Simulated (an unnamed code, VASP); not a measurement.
# AlAs: VASP beside the unnamed code, part 2 of 2

One calculation is typed for both programs; each brings its own data sets. How far apart do they land? The cell is taken from a series of runs on this material, whose earlier steps may have relaxed, scaled, displaced or heated it; both programs get it as it stands.

VASP 6.6.1 and the unnamed code.

So far: Set-up; VASP: zone-centre phonons, PBE.

**3. The unnamed code: zone-centre phonons, PBE**

Level of this step: the unnamed code beside VASP: Kohn-Sham DFT, plane waves, PBE (unnamed code).

The unnamed code runs on its PAW soft_1 files.

The same cell, functional and mesh now go to the unnamed code, which takes its cutoff from its data sets.

input.yaml

```yaml
crystal:
  lattice:
    - [0.0, 2.8067388952, 2.9170381037]
    - [2.8067388952, 0.0, 2.9170381037]
    - [2.8067388952, 2.8067388952, 0.0]
  atoms:
    - { symbol: Al, position: [0.0, 0.0, 0.0] }
    - { symbol: As, position: [0.75, 0.75, 0.75] }
kpoints:
  mp_grid: { grid: [12, 12, 12] }
hamiltonian:
  xc: pbe
  pseudopotentials: { kind: paw, paw: { folder: soft_1 } }
scf:
  occupations: { method: fixed }
output:
  eigenvalues: true
phonons:
  method: dfpt
  dielectric: true
  rigid_motions: translations
```

On the command line:

```
> dft run input.yaml --threads 4 --pin off --max-ram 10240MiB --backend cpu --events-out ev --progress --plain --runs-dir out
```

Numbers of over 12 decimals in the logs are rounded to 6 here.

The program printed:

```text
Engine: dft, x86_64-unknown-linux-gnu
Pseudopotentials: kind: paw
Pseudopotential: Al, paw, valence charge 3, recommended cutoff 420 eV (normal), soft_1/Al.paw
Pseudopotential: As, paw, valence charge 15, recommended cutoff 420 eV (normal), soft_1/As.paw
Functional definition: PBE
  parameter kappa = 0.804
  parameter beta = 0.066725
  exchange = pbe_x(kappa = kappa, mu = beta*pi^2/3)
  correlation = pbe_c(beta = beta)
Crystal: 2 atoms, lattice volume = 45.960 Å³
Basis set: ecut = 420 eV, 909 PW (Γ), exchange–correlation on 60×60×60 points (8 copies of the dense FFT grid, shifted against one another)
Bands: 13, of which v1, the nominal top of the filled ones, is band 9 counted from 1 (8 counted from 0)
Symmetry: 8 space group operations
k-points: 868 of 1728 (irreducible under 1 space group operation, time reversal used)
Non-local potential: Al, projectors of the file, l = 0: 2, l = 1: 2, l = 2: 1
Non-local potential: As, projectors of the file, l = 0: 2, l = 1: 2, l = 2: 3, l = 3: 1
PAW form: soft (Blöchl's): semilocal exchange-correlation on the pseudo side does not see the compensation charge
PAW one-centre angular grid: Al, 110 points (default); XC on 64 Gauss nodes
PAW one-centre angular grid: As, 590 points (default); XC on 64 Gauss nodes
Initial density: superposition of atomic densities (chi_scale 0.1, normalization cell, long waves kept (reshape's long-wave potential 0.00 eV rms))
Initial wavefunctions: pseudopotential atomic-orbital guess
Functional: x = pbe(κ = 0.804, μ = 0.219515), c = pbe(β = 0.066725)
SCF iter   1: F=—  HF=-5394.736582 eV  |F-HF|=—  |Δ(HF+E_count)|=         —  Δρ=3.60e-2  dr2=6.69e-1  ethr=3.10e-3  ⟨swp⟩=4.6  Hψ=57965  notcnv=0  defer=1534
preconditioner: auto → none  [insulator: Δε(μ)=1.704 eV  Ē_g=10.022 eV  n_scr=14 (ndim 8)  ℏωp=15.5 eV  f_vac=0.000  ε∞_Penn≈3.4]
SCF iter   2: F=—  HF=-5394.622431 eV  |F-HF|=—  |Δ(HF+E_count)|=   1.14e-1  Δρ=1.65e-2  dr2=9.30e-2  ethr=3.10e-3  ⟨swp⟩=2.1  Hψ=20373  notcnv=0  defer=1620
SCF iter   3: F=—  HF=-5394.613966 eV  |F-HF|=—  |Δ(HF+E_count)|=   8.46e-3  Δρ=4.24e-3  dr2=9.57e-3  ethr=5.17e-4  ⟨swp⟩=3.0  Hψ=20907  notcnv=0  defer=1651
SCF iter   4: F=—  HF=-5394.611242 eV  |F-HF|=—  |Δ(HF+E_count)|=   2.72e-3  Δρ=8.03e-4  dr2=1.55e-4  ethr=5.31e-5  ⟨swp⟩=2.0  Hψ=20836  notcnv=0  defer=1735
SCF iter   5: F=—  HF=-5394.611289 eV  |F-HF|=—  |Δ(HF+E_count)|=   4.72e-5  Δρ=1.99e-4  dr2=7.21e-6  ethr=8.63e-7  ⟨swp⟩=2.2  Hψ=15363  notcnv=0  defer=1735
SCF iter   6: F=—  HF=-5394.611295 eV  |F-HF|=—  |Δ(HF+E_count)|=   6.39e-6  Δρ=2.28e-5  dr2=1.22e-7  ethr=4.01e-8  ⟨swp⟩=2.0  Hψ=13844  notcnv=0
SCF iter   7: F=—  HF=-5394.611295 eV  |F-HF|=—  |Δ(HF+E_count)|=   3.11e-7  Δρ=1.62e-6  dr2=1.40e-9  ethr=6.80e-10  ⟨swp⟩=2.0  Hψ=19096  notcnv=0
SCF iter   8: F=-5394.611295 eV  HF=-5394.611295 eV  |F-HF|=1.55e-11  |Δ(HF+E_count)|=   1.57e-9  Δρ=1.69e-7  dr2=1.22e-11  ethr=1.00e-12  ⟨swp⟩=8.0  Hψ=68562  notcnv=0
SCF 1 converged in 8 iterations: F = -5394.611295 eV  dr2 = 1.22e-11
  greatest PAW one-centre occupation: 0.999 electrons in one spin orbital (limit 2), on the As atom at site 1 (counted from 0), in its partial waves of l = 2
NSCF: frozen V_eff on 3 k-points
DFPT response loops at Γ: preconditioner auto → none (the input reference at scf.mixing.eps_inf says where Resta's filter doesn't serve); β = 0.50; Broyden in place of MSR1
── the response to a field inside a basis, on 12×12×12 k-points: an SCF that follows is theirs, and a resumed run solves both again ──
Bands: 10, of which v1, the nominal top of the filled ones, is band 9 counted from 1 (8 counted from 0)
k-points: 468 of 1728 (irreducible under 2 space group operations, time reversal used)
Initial density: handed on by an earlier stage of this run
Initial wavefunctions: pseudopotential atomic-orbital guess (no wavefunctions were taken with the density)
Eigensolver: Dense (468 Hₖ)
SCF iter   1: F=—  HF=-5394.610164 eV  |F-HF|=—  |Δ(HF+E_count)|=         —  Δρ=6.45e-5  dr2=6.91e-7  ethr=1.00e-1
preconditioner: auto → none  [insulator: Δε(μ)=1.428 eV  Ē_g=7.647 eV  n_scr=14 (ndim 8)  ℏωp=15.5 eV  f_vac=0.005  ε∞_Penn≈5.1]
SCF iter   2: F=—  HF=-5394.610165 eV  |F-HF|=—  |Δ(HF+E_count)|=   8.51e-7  Δρ=3.58e-5  dr2=2.38e-7  ethr=3.84e-9
SCF iter   3: F=-5394.610165 eV  HF=-5394.610165 eV  |F-HF|=7.90e-9  |Δ(HF+E_count)|=   3.91e-7  Δρ=7.99e-6  dr2=2.27e-8  ethr=1.32e-9
SCF 1 converged in 3 iterations: F = -5394.610165 eV  dr2 = 2.27e-8
DFPT response loops at Γ: mixed as the last ones told, above
WARN: field response: ε∞ stands inside a basis, on 12×12×12 points; the force constants stand on the 12×12×12 k-mesh, whose period is 13.32 times the interband length at k = (0.0000, 0.0000, 0.0000), direct gap 1.871 eV, under 14: take them and everything formed from them as unconverged, and compare with a denser kpoints.mp_grid
SCF converged after 8 iterations
Free energy (F): -5394.611295 eV
Harris-Foulkes:  -5394.611295 eV  (|F-HF|=1.55e-11)
Internal energy: -5394.611295 eV  (E = F + TS)
E sigma→0 (E₀):  -5394.611295 eV
Fermi energy:    6.036202 eV
--- Per-component energies (eV) ---
  E_band       = -273.310806
  E_kinetic    = 120.560896
  E_local      = -2389.990839  (includes V_loc(G=0)·N_el)
  E_nonlocal   = -383.197810
  E_hartree    = 1299.144140
  E_xc         = -108.175327
  E_vxc        = -103.025722  (∫ρ·V_xc dr)
  E_paw        = -2482.972638  (= ΣΔE_a)
  E_vpaw       = -115.945822  (= ΣTr[D̂ρ^β])
  E_aug_tail   = -0.000008  (compensation charges beyond the density's cutoff)
  E_ewald      = -1449.979709
  E_smearing   = -0.000000  (= −TS)
  E_closure    = 0.000000  (closes the sum)
  Σ components = -5394.611295   (vs F -5394.611295, Δ=0.00e0)
--- Band table (eV; the first three rows and the last of 868) ---
  k-point 0: bands = [... 5 lower, -5.8179, 5.8362, 6.0362, 6.0362, 7.9068, 10.2355, 10.2355, 10.2964]
  k-point 1: bands = [... 5 lower, -5.7506, 5.1768, 5.8285, 5.9695, 8.4457, 10.3068, 10.3724, 10.4623]
  k-point 2: bands = [... 5 lower, -5.5550, 3.8836, 5.6180, 5.8065, 8.7198, 10.6479, 10.6876, 11.1351]
  k-point 867: bands = [... 5 lower, -4.4328, 0.4710, 5.0001, 5.3160, 8.0356, 10.5398, 10.8056, 13.7115]
--- Phonons (Γ-DFPT): 4 representative perturbations + reference, on 868 of 1728 k-points (Σ response iterations 12) ---
  k mesh reduced under 1 symmetry operation, with k and −k counted as one. Each operation leaves every solved perturbation unchanged. A smaller set is not considered because the run solves the response to a homogeneous field
  ASR residual: 9.700e-5 → 0.000e0 eV/Å²; symmetrization residual: 2.684e-6 eV/Å²
  ASR residual per site (eV/Å²): 1.90e-5 9.70e-5
  Γ frequencies (cm⁻¹): 0.00 0.00 0.00 352.16 352.16 356.18
  ε∞ (high-frequency dielectric tensor):
        9.319169     0.000000     0.000000
        0.000000     9.319169     0.000000
        0.000000     0.000000     9.547576
  ε⁰ (static dielectric tensor: ions relaxed, cell fixed):
       11.224572    -0.000000    -0.000000
       -0.000000    11.224572     0.000000
       -0.000000     0.000000    11.736207
  ε⁰ − ε∞ (ionic part):
        1.905403    -0.000000    -0.000000
       -0.000000     1.905403     0.000000
       -0.000000     0.000000     2.188631
  softest optical mode at Γ: 352.16 cm⁻¹; the repairs (sum rule, projections) moved no ω² at Γ by more than (0.72 cm⁻¹)²
  Born effective charges Z* (e; rows j = field, columns β = displacement):
    site 0:
         2.09243   -0.00000    0.00000
         0.00000    2.09243    0.00000
         0.00000    0.00000    2.26815
    site 1:
        -2.09243    0.00000    0.00000
         0.00000   -2.09243    0.00000
         0.00000    0.00000   -2.26815
  Z* charge neutrality: 1.417e-3 e pre-enforcement
  solved inside a basis spanned on kpoints, on 12×12×12 k-points, its susceptibility summed on 16×16×16: ε∞ is read to err by 2.7e-2, Z* by 1.7e-2 e (field_mesh: kpoints solves on kpoints); Z* is corrected for what the basis lacks
  optical modes at Γ without the LO–TO term, one row a degenerate level:
      ω (cm⁻¹)  modes    IR ((D/Å)²/amu)
        352.16      2            10.1837
        356.18      1             5.9830
  optical modes at Γ + LO–TO along q̂ = [1.0000, 0.0000, 0.0000]:
      ω (cm⁻¹)  modes    IR ((D/Å)²/amu)
        352.16      1             5.0919
        356.18      1             5.9830
        386.49      1             5.0919
  optical modes at Γ + LO–TO along q̂ = [0.0000, 1.0000, 0.0000]:
      ω (cm⁻¹)  modes    IR ((D/Å)²/amu)
        352.16      1             5.0919
        356.18      1             5.9830
        386.49      1             5.0919
  optical modes at Γ + LO–TO along q̂ = [0.0000, 0.0000, 1.0000]:
      ω (cm⁻¹)  modes    IR ((D/Å)²/amu)
        352.16      2            10.1837
        394.90      1             5.9830
```

Run time: 1.9 min. Hardware: 4 threads of Intel Xeon Platinum 8375C at 2.90GHz (Ice Lake), shared host; peak memory 2 GiB.

In the SCF lines HF is the Harris–Foulkes energy and dr2 the Hartree energy of the density residual, in eV; the loop may stop once dr2 is under the threshold and the program's other checks hold. Hψ counts applications of the Hamiltonian.

**4. Comparison**

Known differences besides the potentials themselves: fixed occupations in the unnamed code, narrow Gaussian smearing in VASP; VASP's response is taken on the typed mesh, the unnamed code refines its own for the field response alone; the data sets hold 18 valence electrons in the unnamed code (on its PAW soft_1 files) and 8 in VASP; the cutoff is 420 eV in the unnamed code and 500 eV in VASP. Total energies have different zeros and are not compared.

Compared:

| quantity | unnamed code | VASP | difference |
| --- | --- | --- | --- |
| ε∞ xx | 9.32 | 9.39 | -0.79 % |
| ε∞ yy | 9.32 | 9.39 | -0.79 % |
| ε∞ zz | 9.55 | 9.61 | -0.64 % |
| Born charge of Al1 (mean of the diagonal) (e) | 2.15 | 2.14 | +0.02 |
| Born charge of As2 (mean of the diagonal) (e) | -2.15 | -2.14 | -0.02 |
| optical mode 1 to 2 (cm⁻¹) | 352.2 | 353.6 | -0.40 % |
| optical mode 3 (cm⁻¹) | 356.2 | 357.7 | -0.42 % |

Modes are paired by rising frequency, not by their patterns, so a pair may set unlike modes beside each other; they are those without the splitting of longitudinal modes.

**5. What came out**

| Item | Value |
| --- | --- |
| r.m.s. difference of the optical zone-centre modes, each program's sorted by frequency (zone-centre phonons, PBE) | 1.5 cm⁻¹ |
| difference in ε∞ xx (zone-centre phonons, PBE) | -0.8 % |

**Reading.** The r.m.s. difference of the optical zone-centre modes, each program's sorted by frequency is 1.5 cm⁻¹ (zone-centre phonons, PBE). The data sets hold unlike numbers of valence electrons (18 in the unnamed code and 8 in VASP), so part of the differences may come from the potentials. Among the rows given in per cent, the largest difference of the zone-centre phonons, PBE pair is in ε∞ xx, -0.8 %. How closely two codes agree says nothing of how well the functional describes the real material.

[Lines on the potential files, build, host, timing and source positions are cut from VASP's logs without a mark.]

[Logs are printed without paths, hosts, clocks, repeated set-up lines and the standing remarks that a program may print on its own settings, such as how far it seeks lower states.]

[Hosts, paths, dates, database ids (printed as entryN), source tags and the programs' standing remarks are cut or masked in the printed files.]

[VASP runs that did not converge can be left out without a line of their own.]
